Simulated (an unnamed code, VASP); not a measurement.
# Cross-check of TaC between VASP and the unnamed code, part 2 of 3

One calculation is typed for both programs; each brings its own data sets. How far apart do they land? The cell is taken from a series of runs on this material, whose earlier steps may have relaxed, scaled, displaced or heated it; both programs get it as it stands.

VASP 6.6.1 and the unnamed code.

So far: The starting structure; the unnamed code: zone-centre phonons, LDA, pair 1.

## (3) VASP: zone-centre phonons, LDA, pair 1

Level of this step: LDA; plane waves and PAW (C, Ta_pv) (VASP).

The same cell, functional (in two slightly different forms), mesh and smearing now go to VASP, with its own data sets.

Lines of VASP's logs that name or quote its potential files are left out.

File INCAR:

```
SYSTEM = TaC
PREC = Accurate
ENCUT = 600
EDIFF = 1E-08
NELM = 120
ISMEAR = 1
SIGMA = 0.2
LREAL = .FALSE.
ALGO = Normal
GGA = CA
NBANDS = 13
LASPH = .TRUE.
LORBIT = 11
LWAVE = .FALSE.
LCHARG = .FALSE.
ISIF = 2
IBRION = 8
GGA_COMPAT = .FALSE.
KPAR = 2
```

File POSCAR:

```
TaC
1.0
    0.0000000000      2.2121762930      2.1627466939
    2.2121762930      0.0000000000      2.1627466939
    2.2121762930      2.2121762930      0.0000000000
C Ta
1 1
Direct
    0.5000000000      0.5000000000      0.5000000000
    0.0000000000      0.0000000000      0.0000000000
```

File KPOINTS:

```
Automatic mesh
0
Gamma
16 16 16
0 0 0
```

PAW data sets: C and Ta_pv (LDA family, release 64).

Launch:

```
$ mpirun -np 2 vasp_std
```

Numbers of over 12 decimals in the logs are rounded to 6 here.

What it wrote:

```text
[banner, memory and clock lines left out]
running    2 mpi-ranks, on    1 nodes
 distrk:  each k-point on    1 cores,    2 groups
 distr:  one band on    1 cores,    1 groups

 POSCAR found type information on POSCAR C Ta
 POSCAR found :  2 types and       2 ions
 LDA part: xc-table for (Slater(with rela. corr.)+CA(PZ))
 , standard interpolation
 POSCAR, INCAR and KPOINTS ok, starting setup
 FFT: planning ... GRIDC
 FFT: planning ... GRID_SOFT
 FFT: planning ... GRID
 WAVECAR not read
 entering main loop
       N       E                     dE             d eps       ncg     rms          rms(c)
DAV:   1     0.857372662129E+02    0.85737E+02   -0.87395E+03  9082   0.127E+03
DAV:   2    -0.247744548892E+02   -0.11051E+03   -0.10560E+03 10799   0.317E+02
DAV:   3    -0.277414690974E+02   -0.29670E+01   -0.29309E+01 11199   0.464E+01
DAV:   4    -0.277635678133E+02   -0.22099E-01   -0.22091E-01 10114   0.431E+00
DAV:   5    -0.277637184383E+02   -0.15062E-03   -0.15062E-03 11052   0.330E-01    0.265E+01
DAV:   6    -0.243449143782E+02    0.34188E+01   -0.92105E+00 10533   0.272E+01    0.988E+00
DAV:   7    -0.243023882153E+02    0.42526E-01   -0.44847E-01 10669   0.527E+00    0.631E+00
DAV:   8    -0.242706245486E+02    0.31764E-01   -0.10162E-01 10784   0.224E+00    0.106E+00
DAV:   9    -0.242654809012E+02    0.51436E-02   -0.13454E-02 10474   0.721E-01    0.119E-01
DAV:  10    -0.242654516960E+02    0.29205E-04   -0.68357E-04 11085   0.317E-01    0.391E-02
DAV:  11    -0.242654137732E+02    0.37923E-04   -0.88970E-05 10894   0.833E-02    0.761E-03
DAV:  12    -0.242654141868E+02   -0.41351E-06   -0.63874E-06 10804   0.232E-02    0.477E-03
DAV:  13    -0.242654140685E+02    0.11830E-06   -0.13063E-07 11060   0.270E-03    0.275E-03
DAV:  14    -0.242654140478E+02    0.20648E-07   -0.54052E-08 10659   0.176E-03    0.216E-04
DAV:  15    -0.242654140481E+02   -0.26239E-09   -0.12750E-09  5657   0.321E-04
   1 F= -.24265414E+02 E0= -.24265995E+02  d E =0.174265E-02
 Linear response reoptimize wavefunctions to high precision
DAV:   1    -0.242654140482E+02   -0.86175E-10   -0.12413E-10  6102   0.930E-05
 Linear response DOF=           4
 Linear response progress:
  Degree of freedom:   1/  4
       N       E                     dE             d eps       ncg     rms          rms(c)
RMM:   1    -0.124468868263E+00   -0.12447E+00    0.27879E-02 35585   0.217E+00
RMM:   2    -0.119717258892E+00    0.47516E-02   -0.33857E-03 27794   0.406E-01    0.161E-01
RMM:   3    -0.119971035274E+00   -0.25378E-03   -0.94130E-04 24498   0.191E-01    0.748E-02
RMM:   4    -0.120853362026E+00   -0.88233E-03   -0.50458E-04 25699   0.134E-01    0.160E-02
RMM:   5    -0.120876609713E+00   -0.23248E-04   -0.19516E-05 28972   0.338E-02    0.353E-03
RMM:   6    -0.120887400348E+00   -0.10791E-04   -0.15615E-06 29525   0.760E-03    0.119E-03
RMM:   7    -0.120878132816E+00    0.92675E-05   -0.20989E-07 29825   0.224E-03    0.229E-04
RMM:   8    -0.120880408048E+00   -0.22752E-05   -0.72873E-08 30315   0.777E-04    0.110E-04
RMM:   9    -0.120879177629E+00    0.12304E-05   -0.41529E-08 29556   0.317E-04    0.148E-05
RMM:  10    -0.120879072964E+00    0.10466E-06   -0.38488E-08 33291   0.119E-04    0.820E-06
RMM:  11    -0.120879164106E+00   -0.91142E-07   -0.21924E-08 30584   0.578E-05    0.167E-06
RMM:  12    -0.120879183717E+00   -0.19611E-07   -0.84305E-09 31625   0.369E-05    0.766E-07
RMM:  13    -0.120879184662E+00   -0.94505E-09   -0.17274E-08 22549   0.291E-05    0.339E-07
 first order change of Fermi-energy   0.93699E-04
 force on displaced ion       1 direction 1 : -13.062   0.000   0.000
 Linear response progress:
  Degree of freedom:   2/  4
       N       E                     dE             d eps       ncg     rms          rms(c)
RMM:   1    -0.127022140360E+00   -0.12702E+00    0.19618E-02 19691   0.227E+00
RMM:   2    -0.121170321985E+00    0.58518E-02   -0.38246E-03 15625   0.431E-01    0.169E-01
RMM:   3    -0.121415720978E+00   -0.24540E-03   -0.10638E-03 13785   0.204E-01    0.787E-02
RMM:   4    -0.122332462490E+00   -0.91674E-03   -0.53784E-04 14494   0.139E-01    0.174E-02
RMM:   5    -0.122373814965E+00   -0.41352E-04   -0.22420E-05 16096   0.365E-02    0.380E-03
RMM:   6    -0.122389400570E+00   -0.15586E-04   -0.19348E-06 16563   0.849E-03    0.146E-03
RMM:   7    -0.122380162621E+00    0.92379E-05   -0.19879E-07 16396   0.241E-03    0.246E-04
RMM:   8    -0.122382757625E+00   -0.25950E-05   -0.62245E-08 16889   0.804E-04    0.120E-04
RMM:   9    -0.122381664265E+00    0.10934E-05   -0.75949E-09 16618   0.307E-04    0.136E-05
RMM:  10    -0.122381595816E+00    0.68449E-07   -0.22820E-08 18439   0.109E-04    0.669E-06
RMM:  11    -0.122381625450E+00   -0.29634E-07   -0.17675E-08 17655   0.481E-05    0.175E-06
RMM:  12    -0.122381645087E+00   -0.19637E-07   -0.46877E-09 16647   0.314E-05    0.612E-07
RMM:  13    -0.122381646353E+00   -0.12664E-08   -0.77423E-09 11006   0.247E-05    0.364E-07
 first order change of Fermi-energy   0.16036E-04
 force on displaced ion       1 direction 3 :   0.000   0.000 -17.508
 Linear response progress:
  Degree of freedom:   3/  4
       N       E                     dE             d eps       ncg     rms          rms(c)
RMM:   1    -0.139809446114E+00   -0.13981E+00    0.10718E+01 16670   0.258E+01
RMM:   2    -0.169003131562E+00   -0.29194E-01   -0.28880E-02 25602   0.159E+00    0.115E-01
RMM:   3    -0.168061147587E+00    0.94198E-03   -0.13603E-03 29570   0.254E-01    0.564E-02
RMM:   4    -0.167385047904E+00    0.67610E-03   -0.21531E-04 31862   0.105E-01    0.206E-02
RMM:   5    -0.167174073696E+00    0.21097E-03   -0.23248E-05 32123   0.271E-02    0.371E-03
RMM:   6    -0.167172847292E+00    0.12264E-05   -0.37560E-06 31579   0.923E-03    0.100E-03
RMM:   7    -0.167169913626E+00    0.29337E-05   -0.26128E-06 33312   0.310E-03    0.369E-04
RMM:   8    -0.167171290638E+00   -0.13770E-05   -0.41722E-07 32941   0.132E-03    0.105E-04
RMM:   9    -0.167172241691E+00   -0.95105E-06   -0.50620E-07 31877   0.619E-04    0.463E-05
RMM:  10    -0.167172752922E+00   -0.51123E-06   -0.26818E-07 32175   0.342E-04    0.161E-05
RMM:  11    -0.167172895207E+00   -0.14229E-06   -0.15852E-07 33944   0.193E-04    0.442E-06
RMM:  12    -0.167172933488E+00   -0.38280E-07   -0.87875E-08 35334   0.115E-04    0.182E-06
RMM:  13    -0.167172912391E+00    0.21097E-07   -0.60845E-08 31017   0.783E-05    0.434E-06
RMM:  14    -0.167172931362E+00   -0.18972E-07   -0.35851E-08 27515   0.581E-05    0.344E-06
RMM:  15    -0.167172954192E+00   -0.22830E-07   -0.29319E-08 29124   0.475E-05    0.220E-06
RMM:  16    -0.167172959841E+00   -0.56493E-08   -0.21889E-08 23352   0.390E-05    0.211E-06
 first order change of Fermi-energy   0.27479E-04
 force on displaced ion       2 direction 1 : -13.061   0.000   0.000
 Linear response progress:
  Degree of freedom:   4/  4
       N       E                     dE             d eps       ncg     rms          rms(c)
RMM:   1    -0.136197701251E+00   -0.13620E+00    0.11038E+01  9424   0.261E+01
RMM:   2    -0.166284154559E+00   -0.30086E-01   -0.28490E-02 14406   0.158E+00    0.132E-01
RMM:   3    -0.165210118984E+00    0.10740E-02   -0.13873E-03 16406   0.265E-01    0.644E-02
RMM:   4    -0.164467896959E+00    0.74222E-03   -0.26125E-04 17478   0.119E-01    0.221E-02
RMM:   5    -0.164270618995E+00    0.19728E-03   -0.24229E-05 17768   0.299E-02    0.466E-03
RMM:   6    -0.164255851047E+00    0.14768E-04   -0.13647E-05 17709   0.983E-03    0.110E-03
RMM:   7    -0.164250553022E+00    0.52980E-05   -0.13477E-07 18461   0.330E-03    0.382E-04
RMM:   8    -0.164252260307E+00   -0.17073E-05    0.17688E-07 18440   0.146E-03    0.113E-04
RMM:   9    -0.164253267880E+00   -0.10076E-05    0.91132E-07 17704   0.697E-04    0.530E-05
RMM:  10    -0.164253850778E+00   -0.58290E-06    0.20043E-07 17760   0.402E-04    0.231E-05
RMM:  11    -0.164254103968E+00   -0.25319E-06    0.25893E-07 18548   0.225E-04    0.503E-06
RMM:  12    -0.164254125891E+00   -0.21924E-07    0.10740E-07 18704   0.132E-04    0.215E-06
RMM:  13    -0.164254116225E+00    0.96663E-08    0.77134E-08 17752   0.867E-05    0.404E-06
 first order change of Fermi-energy   0.14865E-03
 force on displaced ion       2 direction 3 :   0.000   0.000 -17.507
 Linear response finished
```

From OUTCAR (step 3):

```text
ion  position               nearest neighbor table
   1  0.500  0.500  0.500-   2 2.16   2 2.16   2 2.21   2 2.21   2 2.21   2 2.21
   2  0.000  0.000  0.000-   1 2.16   1 2.16   1 2.21   1 2.21   1 2.21   1 2.21

  LATTYP: Found a body centered tetragonal cell.
 ALAT       =     3.1284897159
 C/A-ratio  =     1.3826139066

 Subroutine GETGRP returns: Found 16 space group operations
 (whereof 16 operations were pure point group operations)

The static configuration has the point symmetry D_4h.

 Found    349 irreducible k-points:

   k-points           NKPTS =    349   k-points in BZ     NKDIM =    349   number of bands    NBANDS=     13

   dimension x,y,z NGX =    28 NGY =   28 NGZ =   28
   dimension x,y,z NGXF=    56 NGYF=   56 NGZF=   56

   ENCUT  =  600.0 eV  44.10 Ry    6.64 a.u.   6.18  6.18  6.25*2*pi/ulx,y,z

   NELECT =      15.0000    total number of electrons

 k-points in reciprocal lattice and weights: Automatic mesh
   0.00000000  0.00000000  0.00000000       0.000
   0.06250000  0.00000000  0.00000000       0.002
   0.12500000  0.00000000  0.00000000       0.002
   0.18750000  0.00000000  0.00000000       0.002
   0.25000000  0.00000000  0.00000000       0.002
   0.31250000  0.00000000  0.00000000       0.002
   0.37500000  0.00000000  0.00000000       0.002
   0.43750000  0.00000000  0.00000000       0.002
   0.50000000  0.00000000  0.00000000       0.001
[...]
-0.31250000  0.18750000  0.50000000       0.001
  -0.25000000  0.25000000  0.50000000       0.000

 average (electrostatic) potential at core
       1 -50.4451       2 -35.0201

  Total        0.2352637      0.2352637      2.6860146      0.0000000      0.0000000     -0.0000000
  in kB       17.8069854     17.8069854    203.3030214      0.0000000      0.0000000     -0.0000000
  external PRESSURE =      79.6389974 kB  Pullay stress =       0.0000000 kB

  energy-cutoff  :      600.00
  volume of cell :       21.17
      direct lattice vectors                 reciprocal lattice vectors
     0.000000000  2.212176293  2.162746694    -0.226021769  0.226021769  0.231187499
     2.212176293  0.000000000  2.162746694     0.226021769 -0.226021769  0.231187499
     2.212176293  2.212176293  0.000000000     0.226021769  0.226021769 -0.231187499

 POSITION                                       TOTAL-FORCE (eV/Angst)
 -----------------------------------------------------------------------------------
      2.21218      2.21218      2.16275         0.000000      0.000000      0.000000
      0.00000      0.00000      0.00000         0.000000      0.000000      0.000000
 -----------------------------------------------------------------------------------
    total drift:                                0.000000      0.000000      0.000000

 Eigenvectors and eigenvalues of the dynamical matrix
 ----------------------------------------------------

   1 f  =   19.490974 THz   122.465400 2PiTHz  650.148905 cm-1    80.608154 meV
             X         Y         Z           dx          dy          dz
      2.212176  2.212176  2.162747     0.000000    0.000000   -0.968378
      0.000000  0.000000  0.000000     0.000000    0.000000    0.249488

   2 f  =   16.835581 THz   105.781075 2PiTHz  561.574534 cm-1    69.626337 meV
             X         Y         Z           dx          dy          dz
      2.212176  2.212176  2.162747     0.000000   -0.968380   -0.000000
      0.000000  0.000000  0.000000     0.000000    0.249480    0.000000

   3 f  =   16.835581 THz   105.781075 2PiTHz  561.574534 cm-1    69.626337 meV
             X         Y         Z           dx          dy          dz
      2.212176  2.212176  2.162747    -0.968380    0.000000    0.000000
      0.000000  0.000000  0.000000     0.249480    0.000000    0.000000

   4 f/i=    0.000084 THz     0.000526 2PiTHz    0.002794 cm-1     0.000346 meV
             X         Y         Z           dx          dy          dz
      2.212176  2.212176  2.162747     0.000000   -0.000000    0.249488
      0.000000  0.000000  0.000000     0.000000   -0.000001    0.968378

   5 f/i=    0.000213 THz     0.001338 2PiTHz    0.007106 cm-1     0.000881 meV
             X         Y         Z           dx          dy          dz
      2.212176  2.212176  2.162747     0.000000   -0.249480   -0.000000
      0.000000  0.000000  0.000000     0.000000   -0.968380   -0.000001

   6 f/i=    0.000213 THz     0.001338 2PiTHz    0.007106 cm-1     0.000881 meV
             X         Y         Z           dx          dy          dz
      2.212176  2.212176  2.162747    -0.249480    0.000000    0.000000
      0.000000  0.000000  0.000000    -0.968380    0.000000    0.000000

 ELASTIC MODULI CONTR FROM IONIC RELAXATION (kBar)
 Direction    XX          YY          ZZ          XY          YZ          ZX
 --------------------------------------------------------------------------------
 XX           0.0000      0.0000      0.0000      0.0000      0.0000      0.0000
 YY           0.0000      0.0000      0.0000      0.0000      0.0000      0.0000
 ZZ           0.0000      0.0000      0.0000      0.0000      0.0000      0.0000
 XY           0.0000      0.0000      0.0000      0.0000      0.0000      0.0000
 YZ           0.0000      0.0000      0.0000      0.0000      0.0000      0.0000
 ZX           0.0000      0.0000      0.0000      0.0000      0.0000      0.0000
 --------------------------------------------------------------------------------
```

This run has no spin polarisation. Its electron count is odd, so without a moment it is a metal by construction.

## (4) Comparison

Known differences besides the potentials themselves: the two LDA forms differ slightly; the data sets hold 17 valence electrons in the unnamed code (on its PAW soft_1 files) and 15 in VASP; the cutoff is 420 eV in the unnamed code and 600 eV in VASP; VASP's log shows a relativistic correction to its local exchange, the unnamed code's none. Total energies have different zeros and are not compared.

Compared:

```
                  quantity  unnamed  VASP  difference
optical mode 1 to 2 (cm⁻¹)   559.4  561.6     -0.39 %
     optical mode 3 (cm⁻¹)   648.1  650.1     -0.32 %
```

Modes are paired by rising frequency, not by their patterns, so a pair may set unlike modes beside each other; they are those without the splitting of longitudinal modes.

[end of part 2 of 3]

[Lines on the potential files, build, host, timing and source positions are cut from VASP's logs without a mark.]

[Logs are printed without paths, hosts, clocks, repeated set-up lines and the standing remarks that a program may print on its own settings, such as how far it seeks lower states.]

[Hosts, paths, dates, database ids (printed as entryN), source tags and the programs' standing remarks are cut or masked in the printed files.]

[VASP runs that did not converge can be left out without a line of their own.]
